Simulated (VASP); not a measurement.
# YZnSi (P-6m2) in VASP: single point with r2SCAN+D3(BJ)

Aim: the single point of YZnSi with r2SCAN+D3(BJ).

Program: VASP 6.6.1. These are calculated values, not measurements. Logs are shortened: lines on timing, memory, paths and dates and some standing lists are left out, and cuts for length are marked.

### Step 1. The cell of the first run

Symmetry: P-6m2, No. 187, hexagonal system. The conventional cell has a = 4.082 Å, b = 4.082 Å, c = 4.072 Å, α = 90.00°, β = 90.00°, γ = 120.00°. Within 4.1 Å of Y (site symmetry -6m2) lie 6 Zn at 3.11 Å and 6 Si at 3.11 Å and 8 Y at 4.07 to 4.08 Å. Within 3.2 Å of Zn (site symmetry -6m2) lie 3 Si at 2.36 Å and 6 Y at 3.11 Å. Si (site symmetry -6m2) has 3 Zn at 2.36 Å and 6 Y at 3.11 Å within 3.2 Å.

### Step 2. Single point, r2SCAN+D3(BJ)

POSCAR

```
YZnSi
1.0
    4.0818030500      0.0000000000      0.0000000000
   -2.0409015200      3.5349451300      0.0000000000
    0.0000000000      0.0000000000      4.0715064400
Y Zn Si
1 1 1
Direct
    0.0000000000      0.0000000000      0.0000000000
    0.3333333333      0.6666666667      0.5000000000
    0.6666666667      0.3333333333      0.5000000000
```

INCAR.step1

```
ALGO = Normal
EDIFF = 1E-4
ENCUT = 520
GGA = PE
ISMEAR = -1
LASPH = T
LCHARG = F
LREAL = F
LWAVE = T
NBANDS = 20
NELM = 60
PREC = Accurate
SIGMA = 0.1
```

INCAR.step2

```
ALGO = Normal
EDIFF = 1E-6
ENCUT = 520
ISIF = 2
ISMEAR = -1
ISTART = 1
IVDW = 12
LASPH = T
LCHARG = T
LELF = T
LMIXTAU = T
LREAL = F
LVHAR = T
LWAVE = F
METAGGA = R2SCAN
NBANDS = 20
NELM = 60
PREC = Accurate
SIGMA = 0.1
VDW_A1 = 0.49484001
VDW_A2 = 5.73083694
VDW_S6 = 1.0
VDW_S8 = 0.78981345
```

KPOINTS

```
k-points
0
Gamma
  7 7 6
```

Potentials or basis: VASP PAW PBE potentials, release 64 (Y_sv, Zn, Si).

Command:

```bash
$ cat potpaw_PBE.64/Y_sv/POTCAR potpaw_PBE.64/Zn/POTCAR potpaw_PBE.64/Si/POTCAR > POTCAR
$ cp INCAR.step1 INCAR
$ mpirun -np 1 vasp_std > vasp.out
$ cp INCAR.step2 INCAR
$ mpirun -np 1 vasp_std > vasp.out
```

OUTCAR:

```text
EDIFF = 1E-6
   ENCUT = 520
   ISIF = 2
   ISMEAR = -1
   ISTART = 1
   IVDW = 12
   LASPH = T
   LREAL = F
   METAGGA = R2SCAN
   NELM = 60
   PREC = Accurate
 IVDW          = 12

 ion  position               nearest neighbor table
   1  0.000  0.000  0.000-   2 3.11   2 3.11   3 3.11   3 3.11   2 3.11   3 3.11   2 3.11   3 3.11
                             3 3.11   3 3.11   2 3.11   2 3.11
   2  0.333  0.667  0.500-   3 2.36   3 2.36   3 2.36   1 3.11   1 3.11   1 3.11   1 3.11   1 3.11
                             1 3.11
   3  0.667  0.333  0.500-   2 2.36   2 2.36   2 2.36   1 3.11   1 3.11   1 3.11   1 3.11   1 3.11
                             1 3.11

  LATTYP: Found a hexagonal cell.
 ALAT       =     4.0818030500
 C/A-ratio  =     0.9974774359

  Lattice vectors:

 A1 = (   4.0818030500,   0.0000000000,   0.0000000000)
 A2 = (  -2.0409015200,   3.5349451300,   0.0000000000)
 A3 = (   0.0000000000,   0.0000000000,   4.0715064400)

Analysis of symmetry for initial positions (statically):
=====================================================================
 Subroutine PRICEL returns:
 Original cell was already a primitive cell.

 Routine SETGRP: Setting up the symmetry group for a
 hexagonal supercell.

 Subroutine GETGRP returns: Found 12 space group operations
 (whereof 12 operations were pure point group operations)
 out of a pool of 24 trial point group operations.

The static configuration has the point symmetry D_3h.

Analysis of symmetry for dynamics (positions and initial velocities):
=====================================================================
 Subroutine PRICEL returns:
 Original cell was already a primitive cell.

 Routine SETGRP: Setting up the symmetry group for a
 hexagonal supercell.

 Subroutine GETGRP returns: Found 12 space group operations
 (whereof 12 operations were pure point group operations)
 out of a pool of 24 trial point group operations.

The dynamic configuration has the point symmetry D_3h.

 Subroutine INISYM returns: Found 12 space group operations
 (whereof 12 operations are pure point group operations),
 and found     1 'primitive' translations

----------------------------------------------------------------------------------------

                                     Primitive cell

  volume of cell :      58.7476

  direct lattice vectors                    reciprocal lattice vectors
     4.081803050  0.000000000  0.000000000     0.244989772  0.141444911  0.000000000
    -2.040901520  3.534945130  0.000000000     0.000000000  0.282889822  0.000000000
     0.000000000  0.000000000  4.071506440     0.000000000  0.000000000  0.245609338

  length of vectors
     4.081803050  4.081803044  4.071506440     0.282889822  0.282889822  0.245609338

  position of ions in fractional coordinates (direct lattice)
     0.000000000  0.000000000  0.000000000
     0.333333333  0.666666667  0.500000000
     0.666666667  0.333333333  0.500000000

  ion indices of the primitive-cell ions
   primitive index   ion index
                 1           1
                 2           2
                 3           3

----------------------------------------------------------------------------------------

 KPOINTS: k-points

Automatic generation of k-mesh.
 Grid dimensions read from file:
 generate k-points for:    7    7    6

 Generating k-lattice:

  Cartesian coordinates                     Fractional coordinates (reciprocal lattice)
     0.034998539  0.020206416  0.000000000     0.142857143 -0.000000000  0.000000000
     0.000000000  0.040412832  0.000000000     0.000000000  0.142857143  0.000000000
     0.000000000  0.000000000  0.040934890     0.000000000  0.000000000  0.166666667

  Length of vectors
     0.040412832  0.040412832  0.040934890

  Shift w.r.t. Gamma in fractional coordinates (k-lattice)
     0.000000000  0.000000000  0.000000000

 Subroutine IBZKPT returns following result:
 ===========================================

 Found     32 irreducible k-points:

 Following reciprocal coordinates:
            Coordinates               Weight
  0.000000  0.000000  0.000000      1.000000
  0.142857  0.000000  0.000000      6.000000
  0.285714  0.000000  0.000000      6.000000
  0.428571  0.000000  0.000000      6.000000
  0.142857  0.142857  0.000000      6.000000
  0.285714  0.142857  0.000000     12.000000
[... 16 lines left out ...]
  0.428571  0.142857  0.333333     12.000000
  0.285714  0.285714  0.333333     12.000000
 [... further k-points ...]
   k-points           NKPTS =     32   k-points in BZ     NKDIM =     32   number of bands    NBANDS=     20
   number of dos      NEDOS =    301   number of ions     NIONS =      3
   total plane-waves  NPLWV =  27000
   dimension x,y,z NGX =    30 NGY =   30 NGZ =   30
   dimension x,y,z NGXF=    60 NGYF=   60 NGZF=   60
   ions per type =               1   1   1
   NGX,Y,Z   is equivalent  to a cutoff of  12.22, 12.22, 12.25 a.u.
   NGXF,Y,Z  is equivalent  to a cutoff of  24.44, 24.44, 24.50 a.u.
 SYSTEM =  unknown system
   PREC   = accura    normal or accurate (medium, high low for compatibility)
   ISTART =      1    job   : 0-new  1-cont  2-samecut
   ICHARG =      0    charge: 1-file 2-atom 10-const
   ISPIN  =      1    spin polarized calculation?
   LNONCOLLINEAR =      F non collinear calculations
   LSORBIT =      F    spin-orbit coupling
   LASPH  =      T    aspherical Exc in radial PAW
   ENCUT  =  520.0 eV  38.22 Ry    6.18 a.u.   7.59  7.59  7.57*2*pi/ulx,y,z
   NELM   =     60;   NELMIN=  2; NELMDL=  0     # of ELM steps
   EDIFF  = 0.1E-05   stopping-criterion for ELM
   LREAL  =      F    real-space projection
[... 7 lines left out ...]
   TEBEG  =    0.0;   TEEND  =   0.0 temperature during run
   PSTRESS=    0.0 pullay stress
   NELECT =      27.0000    total number of electrons
   NUPDOWN=      -1.0000    fix difference up-down
   EMIN   =  10.00;   EMAX   =-10.00  energy-range for DOS
   EFERMI =   0.00;   METHOD = LEGACY
   ISMEAR =    -1;   SIGMA  =   0.10  broadening in eV -4-tet -1-fermi 0-gaus
   EFERMI_NEDOS =   21; number of points for ismear=-14 and -15
   IALGO  =     38    algorithm
   IMIX   =      4    mixing-type and parameters
     AMIX     =   0.40;   BMIX     =  1.00
     AMIX_MAG =   1.60;   BMIX_MAG =  1.00
  volume/ion in A,a.u.               =      19.58       132.15
  Fermi-wavevector in a.u.,A,eV,Ry     =   1.263377  2.387435 21.716534  1.596120
  Thomas-Fermi vector in A             =   2.396737
   LORBIT       =      0    0 simple, 1 ext, 2 COOP (PROOUT), +10 PAW based schemes
   METAGGA = R2SCAN    functional components
   LHFCALC =     F    Hartree Fock is set to
   AEXX    =    0.0000 exact exchange contribution
   IVDW    =    12    specifies the selected vdW correction
   LEPSILON=     F    determine dielectric tensor
   LRPA    =     F    only Hartree local field effects (RPA)
 non-spin polarized calculation
  energy-cutoff  :      520.00
  volume of cell :       58.75
 maximum number of plane-waves:      1599
   NGX = 15   NGY = 15   NGZ = 15

 number of electron      27.0000023 magnetization

 Free energy of the ion-electron system (eV)
  ---------------------------------------------------
  ext. energy  EPLUGINS =         0.00000000
  ---------------------------------------------------
  free energy    TOTEN  =       -40.17232816 eV

  energy without entropy =      -40.13496329  energy(sigma->0) =      -40.15364573

 E-fermi :   4.7569     XC(G=0): -11.3173

 val. band max:        4.7527844664   @ k =   0.2857   0.0000   0.3333
 cond. band min:       4.8372363639   @ k =   0.2857   0.2857   0.1667
 fundamental gap:      0.0844518975
 Fermi energy:         4.7568727939

 k-point     1 :       0.0000    0.0000    0.0000
  band No.  band energies     occupation
      1     -39.3377      2.00000
      2     -18.7062      2.00000
      3     -18.5979      2.00000
      4     -18.5979      2.00000
      5      -5.9540      2.00000
      6      -3.3228      2.00000
[... 12 lines left out ...]
     19       8.5158      0.00000
     20      10.0671      0.00000

 k-point     2 :       0.1429    0.0000    0.0000
  band No.  band energies     occupation
      1     -39.3360      2.00000
      2     -18.7022      2.00000
      3     -18.6270      2.00000
      4     -18.6043      2.00000
      5      -5.7053      2.00000
      6      -3.3332      2.00000
[... 12 lines left out ...]
     19       8.4123      0.00000
     20      10.2425      0.00000

 k-point     3 :       0.2857    0.0000    0.0000
  band No.  band energies     occupation
      1     -39.3321      2.00000
      2     -18.6932      2.00000
      3     -18.6914      2.00000
      4     -18.6187      2.00000
      5      -5.0459      2.00000
      6      -3.3097      2.00000
[... 12 lines left out ...]
     19       9.5509      0.00000
     20      11.4627      0.00000

 k-point     4 :       0.4286    0.0000    0.0000
  band No.  band energies     occupation
      1     -39.3290      2.00000
      2     -18.7421      2.00000
      3     -18.6860      2.00000
      4     -18.6301      2.00000
      5      -4.3956      2.00000
      6      -3.1462      2.00000
[... 12 lines left out ...]
     19       9.4616      0.00000
     20      10.7352      0.00000

 k-point     5 :       0.1429    0.1429    0.0000
  band No.  band energies     occupation
      1     -39.3332      2.00000
      2     -18.6957      2.00000
      3     -18.6695      2.00000
      4     -18.6189      2.00000
      5      -5.2486      2.00000
      6      -3.3372      2.00000
[... 12 lines left out ...]
     19       9.6952      0.00000
     20      10.7065      0.00000
[... 353 lines left out ...]
      6      -3.3024      2.00000
[... 12 lines left out ...]
     19      10.5057      0.00000
     20      11.0779      0.00000

 k-point    22 :       0.2857    0.1429    0.3333
  band No.  band energies     occupation
      1     -39.3261      2.00000
      2     -18.7704      2.00000
      3     -18.7019      2.00000
      4     -18.6304      2.00000
      5      -4.4093      2.00000
      6      -3.2203      2.00000
[... 12 lines left out ...]
     19      10.2851      0.00000
     20      11.5167      0.00000

 k-point    23 :       0.4286    0.1429    0.3333
  band No.  band energies     occupation
      1     -39.3246      2.00000
      2     -18.7640      2.00000
      3     -18.7220      2.00000
      4     -18.6397      2.00000
      5      -4.2178      2.00000
      6      -3.1536      2.00000
[... 12 lines left out ...]
     19      10.2390      0.00000
     20      10.5708      0.00000

 k-point    24 :       0.2857    0.2857    0.3333
  band No.  band energies     occupation
      1     -39.3243      2.00000
      2     -18.7625      2.00000
      3     -18.7030      2.00000
      4     -18.6663      2.00000
      5      -4.1482      2.00000
      6      -3.1720      2.00000
[... 12 lines left out ...]
     19       9.9226      0.00000
     20      10.5666      0.00000

 [... further k-points ...]

------------------------ aborting loop because EDIFF is reached ----------------------------------------

 Edisp (eV)   -0.55734

 E8    (eV) :    -0.2054

  FORCE on cell =-STRESS in cart. coord.  units (eV):
  Direction    XX          YY          ZZ          XY          YZ          ZX
  --------------------------------------------------------------------------------------
  -------------------------------------------------------------------------------------
  Total      -0.57768    -0.57768    -0.50350    -0.00000     0.00000     0.00000
  in kB     -15.75469   -15.75469   -13.73162    -0.00000     0.00000     0.00000
  external pressure =      -15.08 kB  Pullay stress =        0.00 kB

 VOLUME and BASIS-vectors are now :
 -----------------------------------------------------------------------------
  energy-cutoff  :      520.00
  volume of cell :       58.75
      direct lattice vectors                 reciprocal lattice vectors
     4.081803050  0.000000000  0.000000000     0.244989772  0.141444911  0.000000000
    -2.040901520  3.534945130  0.000000000     0.000000000  0.282889822  0.000000000
     0.000000000  0.000000000  4.071506440     0.000000000  0.000000000  0.245609338

 POSITION                                       TOTAL-FORCE (eV/Angst)
 -----------------------------------------------------------------------------------
      0.00000      0.00000      0.00000         0.000000     -0.000000      0.000000
      0.00000      2.35663      2.03575        -0.000000      0.000000      0.000000
      2.04090      1.17832      2.03575         0.000000     -0.000000      0.000000
 -----------------------------------------------------------------------------------
    total drift:                                0.000031     -0.000018     -0.000000

  FREE ENERGIE OF THE ION-ELECTRON SYSTEM (eV)
  ---------------------------------------------------
  free  energy   TOTEN  =       -40.7296685103 eV

  energy  without entropy=      -40.6923036319  energy(sigma->0) =      -40.71098607
```

Run time: 60 s. Hardware: 1 thread of Intel Xeon 6975P-C (Granite Rapids), shared host; peak memory 0.22 GiB.

What came out:

| Property | Result |
| --- | --- |
| Free energy | -40.7297 eV |
| Pressure | -1.5 GPa |
| Band gap on the k mesh | zero (an odd number of electrons rules out a gap without spin polarisation) |
| Dispersion energy per atom | -0.186 eV |

Stress tensor (GPa, compression positive):
```
-1.58  0.00  0.00
 0.00 -1.58  0.00
 0.00  0.00 -1.37
```

Levels at points of the mesh, in eV from the Fermi level:
```
           k point  band 11  band 12  band 13  band 14  band 15  band 16  band 17  band 18
(0.00, 0.00, 0.00)    -0.98    -0.98    -0.73    -0.18     2.08     3.34     3.34     3.76
(0.00, 0.00, 0.50)    -4.92     0.33     0.33     1.08     1.08     1.85     1.85     3.66
```

Caveat: three body term missing; the PAW data sets were made with another functional, which shifts forces and pressure a little.
